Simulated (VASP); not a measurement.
# Si (P6/mmm) in VASP: further runs, part 2 of 3

VASP 6.6.1. Earlier steps stand in the parts before.

### Step 4. Relaxation of cell and atoms, PBE, target pressure 20 GPa, at which the enthalpy is minimised

Contents of INCAR:

```
SYSTEM = Si
  PREC = Accurate
  ENCUT = 500
  EDIFF = 1E-7
  ISMEAR = -1
  SIGMA = 0.1
  LREAL = .FALSE.
  LASPH = .TRUE.
  NELM = 120
  ALGO = Normal
  ISIF = 3
  LWAVE = .FALSE.
  LCHARG = .FALSE.
  GGA = PE
  IBRION = 2
  NSW = 80
  EDIFFG = -0.03
  PSTRESS = 200.0
  GGA_COMPAT = .FALSE.
  NELMIN = 4
```

Contents of KPOINTS:

```
Automatic mesh
0
G
  12 12 11
  0 0 0
```

Contents of POSCAR:

```
Si
1.0
    2.5270000000      0.0000000000      0.0000000000
   -1.2635000000      2.1884461954      0.0000000000
    0.0000000000      0.0000000000      2.3730000000
Si
1
Direct
    0.0000000000      0.0000000000      0.0000000000
```

Potentials or basis: VASP PAW PBE potentials, release 64 (Si).

Started as:

```sh
$ cat potpaw_PBE.64/Si/POTCAR > POTCAR
$ mpirun -np 1 vasp_std > vasp.out
```

OUTCAR:

```text
SYSTEM = Si
   PREC = Accurate
   ENCUT = 500
   EDIFF = 1E-7
   ISMEAR = -1
   LREAL = .FALSE.
   LASPH = .TRUE.
   NELM = 120
   ISIF = 3
   GGA = PE
   IBRION = 2
   NSW = 80
   EDIFFG = -0.03
   PSTRESS = 200.0
   NELMIN = 4

 ion  position               nearest neighbor table
   1  0.000  0.000  0.000-

  LATTYP: Found a hexagonal cell.
 ALAT       =     2.5270000000
 C/A-ratio  =     0.9390581717

  Lattice vectors:

 A1 = (   2.5270000000,   0.0000000000,   0.0000000000)
 A2 = (  -1.2635000000,   2.1884461954,   0.0000000000)
 A3 = (   0.0000000000,   0.0000000000,   2.3730000000)

Analysis of symmetry for initial positions (statically):
=====================================================================
 Subroutine PRICEL returns:
 Original cell was already a primitive cell.

 Routine SETGRP: Setting up the symmetry group for a
 hexagonal supercell.

 Subroutine GETGRP returns: Found 24 space group operations
 (whereof 24 operations were pure point group operations)
 out of a pool of 24 trial point group operations.

The static configuration has the point symmetry D_6h.

Analysis of symmetry for dynamics (positions and initial velocities):
=====================================================================
 Subroutine PRICEL returns:
 Original cell was already a primitive cell.

 Routine SETGRP: Setting up the symmetry group for a
 hexagonal supercell.

 Subroutine GETGRP returns: Found 24 space group operations
 (whereof 24 operations were pure point group operations)
 out of a pool of 24 trial point group operations.

The dynamic configuration has the point symmetry D_6h.

 Subroutine INISYM returns: Found 24 space group operations
 (whereof 24 operations are pure point group operations),
 and found     1 'primitive' translations

----------------------------------------------------------------------------------------

                                     Primitive cell

  volume of cell :      13.1232

  direct lattice vectors                    reciprocal lattice vectors
     2.527000000  0.000000000  0.000000000     0.395726157  0.228472604  0.000000000
    -1.263500000  2.188446195  0.000000000     0.000000000  0.456945207  0.000000000
     0.000000000  0.000000000  2.373000000     0.000000000  0.000000000  0.421407501

  length of vectors
     2.527000000  2.527000000  2.373000000     0.456945207  0.456945207  0.421407501

  position of ions in fractional coordinates (direct lattice)
     0.000000000  0.000000000  0.000000000

  ion indices of the primitive-cell ions
   primitive index   ion index
                 1           1

----------------------------------------------------------------------------------------

 KPOINTS: Automatic mesh

Automatic generation of k-mesh.
 Grid dimensions read from file:
 generate k-points for:   12   12   11

 Generating k-lattice:

  Cartesian coordinates                     Fractional coordinates (reciprocal lattice)
     0.032977180  0.019039384  0.000000000     0.083333333  0.000000000  0.000000000
     0.000000000  0.038078767  0.000000000     0.000000000  0.083333333  0.000000000
     0.000000000  0.000000000  0.038309773     0.000000000  0.000000000  0.090909091

  Length of vectors
     0.038078767  0.038078767  0.038309773

  Shift w.r.t. Gamma in fractional coordinates (k-lattice)
     0.000000000  0.000000000  0.000000000

 Subroutine IBZKPT returns following result:
 ===========================================

 Found    114 irreducible k-points:

 Following reciprocal coordinates:
            Coordinates               Weight
  0.000000  0.000000  0.000000      1.000000
  0.083333  0.000000  0.000000      6.000000
  0.166667 -0.000000  0.000000      6.000000
  0.250000 -0.000000  0.000000      6.000000
  0.333333  0.000000  0.000000      6.000000
  0.416667  0.000000  0.000000      6.000000
[... 16 lines left out ...]
  0.250000 -0.000000  0.090909     12.000000
  0.333333  0.000000  0.090909     12.000000
 [... further k-points ...]
   k-points           NKPTS =    114   k-points in BZ     NKDIM =    114   number of bands    NBANDS=      6
   number of dos      NEDOS =    301   number of ions     NIONS =      1
   total plane-waves  NPLWV =   5832
   dimension x,y,z NGX =    18 NGY =   18 NGZ =   18
   dimension x,y,z NGXF=    36 NGYF=   36 NGZF=   36
   ions per type =               1
   NGX,Y,Z   is equivalent  to a cutoff of  11.84, 11.84, 12.61 a.u.
   NGXF,Y,Z  is equivalent  to a cutoff of  23.68, 23.68, 25.22 a.u.
 SYSTEM =  Si
   PREC   = accura    normal or accurate (medium, high low for compatibility)
   ISTART =      0    job   : 0-new  1-cont  2-samecut
   ICHARG =      2    charge: 1-file 2-atom 10-const
   ISPIN  =      1    spin polarized calculation?
   LNONCOLLINEAR =      F non collinear calculations
   LSORBIT =      F    spin-orbit coupling
   LASPH  =      T    aspherical Exc in radial PAW
   ENCUT  =  500.0 eV  36.75 Ry    6.06 a.u.   4.61  4.61  4.33*2*pi/ulx,y,z
   NELM   =    120;   NELMIN=  4; NELMDL= -5     # of ELM steps
   EDIFF  = 0.1E-06   stopping-criterion for ELM
   LREAL  =      F    real-space projection
   EDIFFG = -.3E-01   stopping-criterion for IOM
   NSW    =     80    number of steps for IOM
   IBRION =      2    ionic relax: 0-MD 1-quasi-New 2-CG
   NFREE  =      1    steps in history (QN), initial steepest desc. (CG)
   ISIF   =      3    stress and relaxation
   ISYM   =      2    0-nonsym 1-usesym 2-fastsym
   POTIM  = 0.5000    time-step for ionic-motion
   TEBEG  =    0.0;   TEEND  =   0.0 temperature during run
   PSTRESS=  200.0 pullay stress
   NELECT =       4.0000    total number of electrons
   NUPDOWN=      -1.0000    fix difference up-down
   EMIN   =  10.00;   EMAX   =-10.00  energy-range for DOS
   EFERMI =   0.00;   METHOD = LEGACY
   ISMEAR =    -1;   SIGMA  =   0.10  broadening in eV -4-tet -1-fermi 0-gaus
   EFERMI_NEDOS =   21; number of points for ismear=-14 and -15
   IALGO  =     38    algorithm
   IMIX   =      4    mixing-type and parameters
     AMIX     =   0.40;   BMIX     =  1.00
     AMIX_MAG =   1.60;   BMIX_MAG =  1.00
  volume/ion in A,a.u.               =      13.12        88.56
  Fermi-wavevector in a.u.,A,eV,Ry     =   1.101747  2.082000 16.515384  1.213846
  Thomas-Fermi vector in A             =   2.238179
   LORBIT       =      0    0 simple, 1 ext, 2 COOP (PROOUT), +10 PAW based schemes
   GGA     = PE    functional components
   LHFCALC =     F    Hartree Fock is set to
   AEXX    =    0.0000 exact exchange contribution
   IVDW    =     0    specifies the selected vdW correction
   LEPSILON=     F    determine dielectric tensor
   LRPA    =     F    only Hartree local field effects (RPA)
 conjugate gradient relaxation of ions
 non-spin polarized calculation
  energy-cutoff  :      500.00
  volume of cell :       13.12
 maximum number of plane-waves:       345
   NGX =  9   NGY =  9   NGZ =  9

--------------------------------------- Ionic step        1  -------------------------------------------

 number of electron       3.9999999 magnetization

 Free energy of the ion-electron system (eV)
  ---------------------------------------------------
  ext. energy  EPLUGINS =         0.00000000
  ---------------------------------------------------
  free energy    TOTEN  =        -5.01770442 eV

  energy without entropy =       -5.00705302  energy(sigma->0) =       -5.01237872

------------------------ aborting loop because EDIFF is reached ----------------------------------------

  FORCE on cell =-STRESS in cart. coord.  units (eV):
  Direction    XX          YY          ZZ          XY          YZ          ZX
  --------------------------------------------------------------------------------------
  -------------------------------------------------------------------------------------
  Total        1.4785740      1.4785740      2.0799130      0.0000000     -0.0000000      0.0000000
  in kB      180.5156261    180.5156261    253.9316909      0.0000000     -0.0000000      0.0000000
  external PRESSURE =       4.9876477 kB  Pullay stress =     200.0000000 kB
[... 135 lines left out ...]
--------------------------------------- Ionic step        5  -------------------------------------------

 number of electron       4.0000000 magnetization

 Free energy of the ion-electron system (eV)
  ---------------------------------------------------
  ext. energy  EPLUGINS =         0.00000000
  ---------------------------------------------------
  free energy    TOTEN  =        -5.02276253 eV

  energy without entropy =       -5.01355725  energy(sigma->0) =       -5.01815989

 E-fermi :  11.1890     XC(G=0): -11.5203

 val. band max:       11.1806445572   @ k =   0.4167   0.0000   0.4545
 cond. band min:      11.2816007305   @ k =   0.4167   0.1667   0.0000
 fundamental gap:      0.1009561734
 Fermi energy:        11.1890490975

 k-point     1 :       0.0000    0.0000    0.0000
  band No.  band energies     occupation
      1      -3.9831      2.00000
      2      18.5998      0.00000
      3      19.5191      0.00000
      4      23.1294      0.00000
      5      23.1294      0.00000
      6      24.0793      0.00000
[... 199 lines left out ...]
 k-point    24 :       0.3333    0.0000    0.0909
  band No.  band energies     occupation
      1      -0.4120      2.00000
      2       9.2821      2.00000
      3      17.6459      0.00000
      4      17.9822      0.00000
      5      21.2423      0.00000
      6      28.3484      0.00000

 [... further k-points ...]
[... 5 lines left out ...]
  --------------------------------------------------------------------------------------
  -------------------------------------------------------------------------------------
  Total        1.6412242      1.6412242      1.6385521      0.0000000     -0.0000000      0.0000000
  in kB      200.1658466    200.1658466    199.8399579      0.0000000     -0.0000000      0.0000000
  external PRESSURE =       0.0572170 kB  Pullay stress =     200.0000000 kB
[... 20 lines left out ...]
  energy  without entropy=       -5.0135572489  energy(sigma->0) =       -5.01815989

  enthalpy is  TOTEN    =        -3.3828981587 eV   P V=        1.6398643691

 reached required accuracy - stopping structural energy minimisation
```

OSZICAR:

```text
N       E                     dE             d eps       ncg     rms          rms(c)
DAV:   1    -0.138436276994E+01   -0.13844E+01   -0.18340E+03  1458   0.503E+02
DAV:   2    -0.499685260207E+01   -0.36125E+01   -0.32718E+01  1944   0.437E+01
DAV:   3    -0.502928295371E+01   -0.32430E-01   -0.32261E-01  1734   0.435E+00
[... 33 lines left out ...]
       N       E                     dE             d eps       ncg     rms          rms(c)
DAV:   1    -0.502277217673E+01   -0.35886E-02   -0.50482E-04  1560   0.129E-01    0.248E-02
DAV:   2    -0.502276634769E+01    0.58290E-05   -0.62701E-06  1614   0.212E-02    0.149E-02
DAV:   3    -0.502276256527E+01    0.37824E-05   -0.43678E-06  1572   0.119E-02    0.370E-03
DAV:   4    -0.502276252783E+01    0.37435E-07   -0.65260E-08   984   0.225E-03
   5 F= -.33828982E+01 E0= -.33782955E+01  d E =-.383819E-04
```

It took 28 s on 1 thread of Intel Xeon 8259CL, shared host; peak memory 0.11 GiB.

Results:

* Free energy: -5.0228 eV
* Relaxed volume: 13.14 Å³/atom
* Relaxed cell: a = 2.514 Å, b = 2.514 Å, c = 2.400 Å, α = 90.00°, β = 90.00°, γ = 120.00°
* Space group after relaxing (to 0.1 Å): P6/mmm (No. 191)
* Energy change on relaxing (the run minimises the enthalpy): -5.1 meV/atom
* Ionic steps: 5
* Pressure after relaxing: 20.0 GPa
* Band gap on the k mesh: zero (bands 2 and 3 overlap by 12.53 eV)

The path:
```csv
step,energy change (eV),largest force (eV/Å),pressure (GPa),volume (Å³)
1,0.0000,0.0000,20.50,13.12
2,-0.0104,0.0000,19.04,13.20
3,-0.0086,0.0000,19.59,13.17
4,-0.0015,0.0000,20.41,13.11
5,-0.0051,0.0000,20.01,13.14
```

Final structure:
```yaml
crystal:
  lattice:
    - [2.51396, 0.00000, 0.00000]
    - [-1.25698, 2.17715, 0.00000]
    - [0.00000, 0.00000, 2.40017]
  atoms:
    - { symbol: Si, position: [0.00000, 0.00000, 0.00000] }
```

Levels at points of the mesh, in eV from the Fermi level:
```
           k point  band 1  band 2  band 3  band 4  band 5  band 6
(0.00, 0.00, 0.00)  -15.17    7.41    8.33   11.94   11.94   12.89
(0.50, 0.00, 0.00)   -7.82   -7.53    5.91    6.72   14.07   15.44
```

Caveat: the cell is relaxed towards a set pressure, so the run minimises the enthalpy, not the energy.

### Step 5. Relaxation of cell and atoms, PBE, target pressure 30 GPa, at which the enthalpy is minimised

Contents of INCAR:

```
SYSTEM = Si
PREC = Accurate
ENCUT = 500
EDIFF = 1E-7
ISMEAR = -1
SIGMA = 0.1
LREAL = .False.
LASPH = .True.
NELM = 120
ALGO = Normal
ISIF = 3
LWAVE = .False.
LCHARG = .False.
GGA = PE
IBRION = 2
NSW = 80
EDIFFG = -0.03
PSTRESS = 300.0
GGA_COMPAT = .False.
NELMIN = 4
```

Contents of KPOINTS:

```
Automatic mesh
0
Gamma
  12 12 11
  0 0 0
```

POSCAR is that of step 4.

Potentials or basis: VASP PAW PBE potentials, release 64 (Si).

Started as:

```sh
$ cat potpaw_PBE.64/Si/POTCAR > POTCAR
$ mpirun -np 1 vasp_std > vasp.out
```

OUTCAR:

```text
SYSTEM = Si
   PREC = Accurate
   ENCUT = 500
   EDIFF = 1E-7
   ISMEAR = -1
   LREAL = .False.
   LASPH = .True.
   NELM = 120
   ISIF = 3
   GGA = PE
   IBRION = 2
   NSW = 80
   EDIFFG = -0.03
   PSTRESS = 300.0
   NELMIN = 4

 ion  position               nearest neighbor table
   1  0.000  0.000  0.000-

  LATTYP: Found a hexagonal cell.
 ALAT       =     2.5270000000
 C/A-ratio  =     0.9390581717

  Lattice vectors:

 A1 = (   2.5270000000,   0.0000000000,   0.0000000000)
 A2 = (  -1.2635000000,   2.1884461954,   0.0000000000)
 A3 = (   0.0000000000,   0.0000000000,   2.3730000000)

Analysis of symmetry for initial positions (statically):
[... 356 lines left out ...]
 number of electron       4.0000000 magnetization

 Free energy of the ion-electron system (eV)
  ---------------------------------------------------
  ext. energy  EPLUGINS =         0.00000000
  ---------------------------------------------------
  free energy    TOTEN  =        -4.92722372 eV

  energy without entropy =       -4.91860657  energy(sigma->0) =       -4.92291515

 E-fermi :  11.8903     XC(G=0): -11.7210

 val. band max:       11.7823657091   @ k =   0.3333   0.2500   0.4545
 cond. band min:      11.9491535817   @ k =   0.4167   0.0000   0.4545
 fundamental gap:      0.1667878726
 Fermi energy:        11.8902981947

 k-point     1 :       0.0000    0.0000    0.0000
  band No.  band energies     occupation
      1      -3.7622      2.00000
      2      19.2929      0.00000
      3      20.4995      0.00000
      4      24.4633      0.00000
      5      24.4633      0.00000
      6      25.0010      0.00000
[... 199 lines left out ...]
 k-point    24 :       0.3333    0.0000    0.0909
  band No.  band energies     occupation
      1      -0.0714      2.00000
      2       9.9268      2.00000
      3      18.3922      0.00000
      4      18.9875      0.00000
      5      22.2486      0.00000
      6      29.5732      0.00000

 [... further k-points ...]
[... 5 lines left out ...]
  --------------------------------------------------------------------------------------
  -------------------------------------------------------------------------------------
  Total        2.3519756      2.3519757      2.3495945      0.0000000      0.0000000      0.0000000
  in kB      300.9641534    300.9641534    300.6594604      0.0000000      0.0000000      0.0000000
  external PRESSURE =       0.8625891 kB  Pullay stress =     300.0000000 kB
[... 20 lines left out ...]
  energy  without entropy=       -4.9186065747  energy(sigma->0) =       -4.92291515

  enthalpy is  TOTEN    =        -2.5827827377 eV   P V=        2.3444409805

 reached required accuracy - stopping structural energy minimisation
```

OSZICAR:

```text
N       E                     dE             d eps       ncg     rms          rms(c)
DAV:   1    -0.138436276994E+01   -0.13844E+01   -0.18340E+03  1458   0.503E+02
DAV:   2    -0.499685260207E+01   -0.36125E+01   -0.32718E+01  1944   0.437E+01
[... 43 lines left out ...]
       N       E                     dE             d eps       ncg     rms          rms(c)
DAV:   1    -0.492753591577E+01    0.27919E-02   -0.14081E-02  1620   0.690E-01    0.861E-02
DAV:   2    -0.492731161856E+01    0.22430E-03   -0.39522E-04  1530   0.157E-01    0.439E-02
DAV:   3    -0.492722265771E+01    0.88961E-04   -0.25780E-04  1638   0.915E-02    0.351E-03
DAV:   4    -0.492722354318E+01   -0.88547E-06   -0.89768E-06  1500   0.281E-02    0.342E-03
DAV:   5    -0.492722367665E+01   -0.13347E-06   -0.38384E-08  1266   0.179E-03    0.722E-04
DAV:   6    -0.492722371824E+01   -0.41589E-07   -0.14740E-08   774   0.837E-04
   6 F= -.25827827E+01 E0= -.25784742E+01  d E =-.512407E-03
```

Run time: 38 s. Hardware: 1 thread of Intel Xeon 8259CL, shared host; peak memory 0.12 GiB.

What came out:

```yaml
Free_energy: -4.9272 eV
Relaxed_volume: 12.52 Å³/atom
Relaxed_cell: a = 2.473 Å, b = 2.473 Å, c = 2.365 Å, α = 90.00°, β = 90.00°, γ = 120.00°
Space_group_after_relaxing_to_0.1_Å: P6/mmm (No. 191)
Energy_change_on_relaxing_the_run_minimises_the_enthalpy: +90.5 meV/atom
Ionic_steps: 6
Pressure_after_relaxing: 30.1 GPa
Band_gap_on_the_k_mesh: zero (bands 2 and 3 overlap by 12.78 eV)
```

Step by step:
```
step  energy change (eV)  largest force (eV/Å)  pressure (GPa)  volume (Å³)
   1              0.0000                0.0000           20.50        13.12
   2              0.2898                0.0000           47.64        11.70
   3              0.0926                0.0000           30.35        12.51
   4              0.0949                0.0000           30.56        12.50
   5              0.0874                0.0000           29.68        12.54
   6              0.0905                0.0000           30.09        12.52
```

Final structure:
```xyz
1
Lattice="2.4725 0.0000 0.0000 -1.2363 2.1413 0.0000 0.0000 0.0000 2.3649" Properties=species:S:1:pos:R:3 pbc="T T T"
Si    0.0000    0.0000    0.0000
```

Caveat: the cell is relaxed towards a set pressure, so the run minimises the enthalpy, not the energy.

(Part 2 of 3 ends here.)
